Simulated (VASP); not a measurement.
# K2NaSbF6 (Fm-3m) in VASP: single point with r2SCAN

Aim: the single point of K2NaSbF6 with r2SCAN.

Program: VASP 6.6.1. These are calculated values, not measurements. Logs are shortened: lines on timing, memory, paths and dates and some standing lists are left out, and cuts for length are marked.

## (1) The cell of the first run

The structure is cubic, space group Fm-3m (No. 225). The conventional cell has a = 8.951 Å, b = 8.951 Å, c = 8.951 Å, α = 90.00°, β = 90.00°, γ = 90.00°. Within 4.2 Å of K (site symmetry -43m) lie 12 F at 3.16 Å and 4 Na at 3.88 Å and 4 Sb at 3.88 Å. Na (site symmetry m-3m) has 6 F at 2.28 Å within 3.0 Å. Within 2.9 Å of Sb (site symmetry m-3m) lie 6 F at 2.20 Å. F (site symmetry 4mm) has 1 Sb at 2.20 Å and 1 Na at 2.28 Å within 2.9 Å.

## (2) Single point, r2SCAN

POSCAR reads:

```
K2NaSbF6
1.0
    6.3292210000      0.0000000000      0.0000000000
    3.1646105000      5.4812661722      0.0000000000
    3.1646105000      1.8270887241      5.1677873064
K Na Sb F
2 1 1 6
Direct
    0.7500000000      0.7500000000      0.7500000000
    0.2500000000      0.2500000000      0.2500000000
    0.5000000000      0.5000000000      0.5000000000
    0.0000000000      0.0000000000      0.0000000000
    0.7545220000      0.2454780000      0.2454780000
    0.2454780000      0.2454780000      0.7545220000
    0.2454780000      0.7545220000      0.7545220000
    0.2454780000      0.7545220000      0.2454780000
    0.7545220000      0.2454780000      0.7545220000
    0.7545220000      0.7545220000      0.2454780000
```

INCAR.step1 reads:

```
SYSTEM = K2NaSbF6
PREC     = Accurate       ! precision mode
ENCUT    = 520            ! plane-wave cutoff, eV
ISMEAR   = 1              ! smearing method
SIGMA    = 0.1            ! smearing width, eV
LREAL    = .False.        ! projectors in reciprocal space
LASPH    = .True.         ! aspherical terms in the spheres
NELM     = 60             ! most SCF steps
NBANDS   = 47             ! bands
GGA      = PE             ! functional
ALGO     = Normal         ! electronic algorithm
EDIFF    = 1E-4           ! SCF threshold, eV
LWAVE    = .True.         ! write WAVECAR
LCHARG   = .False.        ! write CHGCAR
```

INCAR.step2 reads:

```
SYSTEM = K2NaSbF6
PREC     = Accurate       ! precision mode
ENCUT    = 520            ! plane-wave cutoff, eV
EDIFF    = 1E-7           ! SCF threshold, eV
ISMEAR   = 1              ! smearing method
SIGMA    = 0.1            ! smearing width, eV
LREAL    = .False.        ! projectors in reciprocal space
LASPH    = .True.         ! aspherical terms in the spheres
NELM     = 60             ! most SCF steps
ALGO     = Normal         ! electronic algorithm
ISIF     = 2              ! what is computed and relaxed
LWAVE    = .False.        ! write WAVECAR
LCHARG   = .False.        ! write CHGCAR
METAGGA  = R2SCAN         ! meta-GGA
LMIXTAU  = .True.       
NBANDS   = 47             ! bands
ISTART   = 1
```

KPOINTS reads:

```
Automatic mesh
0
Gamma
  3 3 3
  0 0 0
```

Potentials or basis: VASP PAW PBE potentials, release 64 (K_sv, Na_pv, Sb, F).

Launch:

```console
$ cat potpaw_PBE.64/K_sv/POTCAR potpaw_PBE.64/Na_pv/POTCAR potpaw_PBE.64/Sb/POTCAR potpaw_PBE.64/F/POTCAR > POTCAR
$ cp INCAR.step1 INCAR
$ mpirun -np 1 vasp_std > vasp.out
$ cp INCAR.step2 INCAR
$ mpirun -np 1 vasp_std > vasp.out
```

OUTCAR:

```text
SYSTEM = K2NaSbF6
   PREC = Accurate
   ENCUT = 520
   EDIFF = 1E-7
   ISMEAR = 1
   LREAL = .False.
   LASPH = .True.
   NELM = 60
   ISIF = 2
   METAGGA = R2SCAN
   ISTART = 1

 ion  position               nearest neighbor table
   1  0.750  0.750  0.750-
   2  0.250  0.250  0.250-
   3  0.500  0.500  0.500-   8 2.28   9 2.28   6 2.28  10 2.28   7 2.28   5 2.28
   4  0.000  0.000  0.000-   6 2.20  10 2.20   9 2.20   8 2.20   7 2.20   5 2.20
   5  0.755  0.245  0.245-   4 2.20   3 2.28
   6  0.245  0.245  0.755-   4 2.20   3 2.28
   7  0.245  0.755  0.755-   4 2.20   3 2.28
   8  0.245  0.755  0.245-   4 2.20   3 2.28
   9  0.755  0.245  0.755-   4 2.20   3 2.28
  10  0.755  0.755  0.245-   4 2.20   3 2.28

  LATTYP: Found a face centered cubic cell.
 ALAT       =     8.9508701775

  Lattice vectors:

 A1 = (   6.3292210000,   0.0000000000,   0.0000000000)
 A2 = (   3.1646105000,   5.4812661722,   0.0000000000)
 A3 = (   3.1646105000,   1.8270887241,   5.1677873064)

Analysis of symmetry for initial positions (statically):
=====================================================================
 Subroutine PRICEL returns:
 Original cell was already a primitive cell.

 Routine SETGRP: Setting up the symmetry group for a
 face centered cubic supercell.

 Subroutine GETGRP returns: Found 48 space group operations
 (whereof 48 operations were pure point group operations)
 out of a pool of 48 trial point group operations.

The static configuration has the point symmetry O_h .

Analysis of symmetry for dynamics (positions and initial velocities):
=====================================================================
 Subroutine PRICEL returns:
 Original cell was already a primitive cell.

 Routine SETGRP: Setting up the symmetry group for a
 face centered cubic supercell.

 Subroutine GETGRP returns: Found 48 space group operations
 (whereof 48 operations were pure point group operations)
 out of a pool of 48 trial point group operations.

The dynamic configuration has the point symmetry O_h .

 Subroutine INISYM returns: Found 48 space group operations
 (whereof 48 operations are pure point group operations),
 and found     1 'primitive' translations

----------------------------------------------------------------------------------------

                                     Primitive cell

  volume of cell :     179.2816

  direct lattice vectors                    reciprocal lattice vectors
     6.329221000  0.000000000  0.000000000     0.157997327 -0.091219799 -0.064502139
     3.164610500  5.481266172  0.000000000     0.000000000  0.182439599 -0.064502139
     3.164610500  1.827088724  5.167787306     0.000000000  0.000000000  0.193506416

  length of vectors
     6.329221000  6.329221000  6.329221000     0.193506416  0.193506416  0.193506416

  position of ions in fractional coordinates (direct lattice)
     0.750000000  0.750000000  0.750000000
     0.250000000  0.250000000  0.250000000
     0.500000000  0.500000000  0.500000000
     0.000000000  0.000000000  0.000000000
     0.754522000  0.245478000  0.245478000
     0.245478000  0.245478000  0.754522000
     0.245478000  0.754522000  0.754522000
     0.245478000  0.754522000  0.245478000
     0.754522000  0.245478000  0.754522000
     0.754522000  0.754522000  0.245478000

  ion indices of the primitive-cell ions
   primitive index   ion index
                 1           1
                 2           2
                 3           3
                 4           4
                 5           5
                 6           6
                 7           7
                 8           8
                 9           9
                10          10

----------------------------------------------------------------------------------------

 KPOINTS: Automatic mesh

Automatic generation of k-mesh.
 Grid dimensions read from file:
 generate k-points for:    3    3    3

 Generating k-lattice:

  Cartesian coordinates                     Fractional coordinates (reciprocal lattice)
     0.052665776 -0.030406600 -0.021500713     0.333333333  0.000000000  0.000000000
     0.000000000  0.060813200 -0.021500713     0.000000000  0.333333333  0.000000000
     0.000000000  0.000000000  0.064502139     0.000000000  0.000000000  0.333333333

  Length of vectors
     0.064502139  0.064502139  0.064502139

  Shift w.r.t. Gamma in fractional coordinates (k-lattice)
     0.000000000  0.000000000  0.000000000

 Subroutine IBZKPT returns following result:
 ===========================================

 Found      4 irreducible k-points:

 Following reciprocal coordinates:
            Coordinates               Weight
  0.000000  0.000000  0.000000      1.000000
  0.333333  0.000000  0.000000      8.000000
  0.333333  0.333333 -0.000000      6.000000
 -0.333333  0.333333  0.000000     12.000000
   k-points           NKPTS =      4   k-points in BZ     NKDIM =      4   number of bands    NBANDS=     47
   number of dos      NEDOS =    301   number of ions     NIONS =     10
   total plane-waves  NPLWV = 110592
   dimension x,y,z NGX =    48 NGY =   48 NGZ =   48
   dimension x,y,z NGXF=    96 NGYF=   96 NGZF=   96
   ions per type =               2   1   1   6
   NGX,Y,Z   is equivalent  to a cutoff of  12.61, 12.61, 12.61 a.u.
   NGXF,Y,Z  is equivalent  to a cutoff of  25.22, 25.22, 25.22 a.u.
 SYSTEM =  K2NaSbF6
   PREC   = accura    normal or accurate (medium, high low for compatibility)
   ISTART =      1    job   : 0-new  1-cont  2-samecut
   ICHARG =      0    charge: 1-file 2-atom 10-const
   ISPIN  =      1    spin polarized calculation?
   LNONCOLLINEAR =      F non collinear calculations
   LSORBIT =      F    spin-orbit coupling
   LASPH  =      T    aspherical Exc in radial PAW
   ENCUT  =  520.0 eV  38.22 Ry    6.18 a.u.  11.77 11.77 11.77*2*pi/ulx,y,z
   NELM   =     60;   NELMIN=  2; NELMDL=  0     # of ELM steps
   EDIFF  = 0.1E-06   stopping-criterion for ELM
   LREAL  =      F    real-space projection
   EDIFFG = 0.1E-05   stopping-criterion for IOM
   NSW    =      0    number of steps for IOM
   IBRION =     -1    ionic relax: 0-MD 1-quasi-New 2-CG
   NFREE  =      0    steps in history (QN), initial steepest desc. (CG)
   ISIF   =      2    stress and relaxation
   ISYM   =      2    0-nonsym 1-usesym 2-fastsym
   POTIM  = 0.5000    time-step for ionic-motion
   TEBEG  =    0.0;   TEEND  =   0.0 temperature during run
   PSTRESS=    0.0 pullay stress
   NELECT =      72.0000    total number of electrons
   NUPDOWN=      -1.0000    fix difference up-down
   EMIN   =  10.00;   EMAX   =-10.00  energy-range for DOS
   EFERMI =   0.00;   METHOD = LEGACY
   ISMEAR =     1;   SIGMA  =   0.10  broadening in eV -4-tet -1-fermi 0-gaus
   EFERMI_NEDOS =   21; number of points for ismear=-14 and -15
   IALGO  =     38    algorithm
   IMIX   =      4    mixing-type and parameters
     AMIX     =   0.40;   BMIX     =  1.00
     AMIX_MAG =   1.60;   BMIX_MAG =  1.00
  volume/ion in A,a.u.               =      17.93       120.99
  Fermi-wavevector in a.u.,A,eV,Ry     =   1.207833  2.282474 19.849019  1.458862
  Thomas-Fermi vector in A             =   2.343459
   LORBIT       =      0    0 simple, 1 ext, 2 COOP (PROOUT), +10 PAW based schemes
   METAGGA = R2SCAN    functional components
   LHFCALC =     F    Hartree Fock is set to
   AEXX    =    0.0000 exact exchange contribution
   IVDW    =     0    specifies the selected vdW correction
   LEPSILON=     F    determine dielectric tensor
   LRPA    =     F    only Hartree local field effects (RPA)
 non-spin polarized calculation
 Methfessel and Paxton  Order N= 1 SIGMA  =   0.10
  energy-cutoff  :      520.00
  volume of cell :      179.28
 maximum number of plane-waves:      4909
   NGX = 23   NGY = 23   NGZ = 23

 number of electron      71.9999964 magnetization

 Free energy of the ion-electron system (eV)
  ---------------------------------------------------
  ext. energy  EPLUGINS =         0.00000000
  ---------------------------------------------------
  free energy    TOTEN  =       -87.51178957 eV

  energy without entropy =      -87.51471470  energy(sigma->0) =      -87.51276462

 E-fermi :   0.1875     XC(G=0):  -8.8026

 val. band max:        0.1044024230   @ k =  -0.3333   0.3333   0.0000
 cond. band min:       4.6002488699   @ k =   0.3333   0.0000   0.0000
 fundamental gap:      4.4958464469
 Fermi energy:         0.1874929199

 k-point     1 :       0.0000    0.0000    0.0000
  band No.  band energies     occupation
      1     -30.2627      2.00000
      2     -30.2535      2.00000
      3     -23.5554      2.00000
      4     -23.3339      2.00000
      5     -23.3339      2.00000
      6     -23.3339      2.00000
[... 39 lines left out ...]
     46       9.4508      0.00000
     47       9.4978      0.00000

 k-point     2 :       0.3333    0.0000    0.0000
  band No.  band energies     occupation
      1     -30.2600      2.00000
      2     -30.2554      2.00000
      3     -23.5589      2.00000
      4     -23.3278      2.00000
      5     -23.2815      2.00000
      6     -23.2815      2.00000
[... 39 lines left out ...]
     46       9.0945      0.00000
     47       9.2153      0.00000

 k-point     3 :       0.3333    0.3333   -0.0000
  band No.  band energies     occupation
      1     -30.2599      2.00000
      2     -30.2553      2.00000
      3     -23.5259      2.00000
      4     -23.3368      2.00000
      5     -23.3367      2.00000
      6     -23.2763      2.00000
[... 39 lines left out ...]
     46       9.1674      0.00000
     47       9.6329      0.00000

 k-point     4 :      -0.3333    0.3333    0.0000
  band No.  band energies     occupation
      1     -30.2575      2.00000
      2     -30.2575      2.00000
      3     -23.5269      2.00000
      4     -23.3366      2.00000
      5     -23.3071      2.00000
      6     -23.2838      2.00000
[... 39 lines left out ...]
     46       9.3975      0.00000
     47       9.4071      0.00000

------------------------ aborting loop because EDIFF is reached ----------------------------------------

  FORCE on cell =-STRESS in cart. coord.  units (eV):
  Direction    XX          YY          ZZ          XY          YZ          ZX
  --------------------------------------------------------------------------------------
  -------------------------------------------------------------------------------------
  Total       -2.9971554     -2.9971554     -2.9971554      0.0000000     -0.0000000     -0.0000000
  in kB      -26.7845322    -26.7845322    -26.7845322      0.0000000     -0.0000000     -0.0000000
  external PRESSURE =     -26.7845322 kB  Pullay stress =       0.0000000 kB

 VOLUME and BASIS-vectors are now :
 -----------------------------------------------------------------------------
  energy-cutoff  :      520.00
  volume of cell :      179.28
      direct lattice vectors                 reciprocal lattice vectors
     6.329221000  0.000000000  0.000000000     0.157997327 -0.091219799 -0.064502139
     3.164610500  5.481266172  0.000000000     0.000000000  0.182439599 -0.064502139
     3.164610500  1.827088724  5.167787306     0.000000000  0.000000000  0.193506416

 POSITION                                       TOTAL-FORCE (eV/Angst)
 -----------------------------------------------------------------------------------
      9.49383      5.48127      3.87584        -0.000000      0.000000      0.000000
      3.16461      1.82709      1.29195        -0.000000      0.000000      0.000000
      6.32922      3.65418      2.58389        -0.000000      0.000000      0.000000
      0.00000      0.00000      0.00000        -0.000000      0.000000      0.000000
      6.32922      1.79404      1.26858        -0.000000     -0.069329     -0.049023
      4.71830      2.72411      3.89921        -0.060041     -0.034665      0.049023
      6.32922      5.51431      3.89921        -0.000000      0.069329      0.049023
      4.71830      4.58425      1.26858        -0.060041      0.034665     -0.049023
      7.94015      2.72411      3.89921         0.060041     -0.034665      0.049023
      7.94015      4.58425      1.26858         0.060041      0.034665     -0.049023
 -----------------------------------------------------------------------------------
    total drift:                                0.000000      0.000000     -0.000000

  FREE ENERGIE OF THE ION-ELECTRON SYSTEM (eV)
  ---------------------------------------------------
  free  energy   TOTEN  =       -87.5117895741 eV

  energy  without entropy=      -87.5147146993  energy(sigma->0) =      -87.51276462
```

It took 4.4 min on 1 thread of AMD EPYC 7R43 (Zen 3), shared host; peak memory 0.34 GiB.

What came out:

| Item | Value |
| --- | --- |
| Free energy | -87.5118 eV |
| Pressure | -2.7 GPa |
| Largest force | 0.085 eV/Å |
| Band gap on the k mesh | 4.50 eV (least direct gap 4.70 eV) |

Forces in eV/Å, atoms in the order of the input:
```
K    0.000  0.000  0.000
K    0.000  0.000  0.000
Na   0.000  0.000  0.000
Sb   0.000  0.000  0.000
F    0.000 -0.069 -0.049
F   -0.060 -0.035  0.049
F    0.000  0.069  0.049
F   -0.060  0.035 -0.049
F    0.060 -0.035  0.049
F    0.060  0.035 -0.049
```

Caveat: the PAW data sets were made with another functional, which shifts forces and pressure a little; spin-orbit coupling is left out, which moves the levels of the heavy elements. A k mesh can miss the band edges.
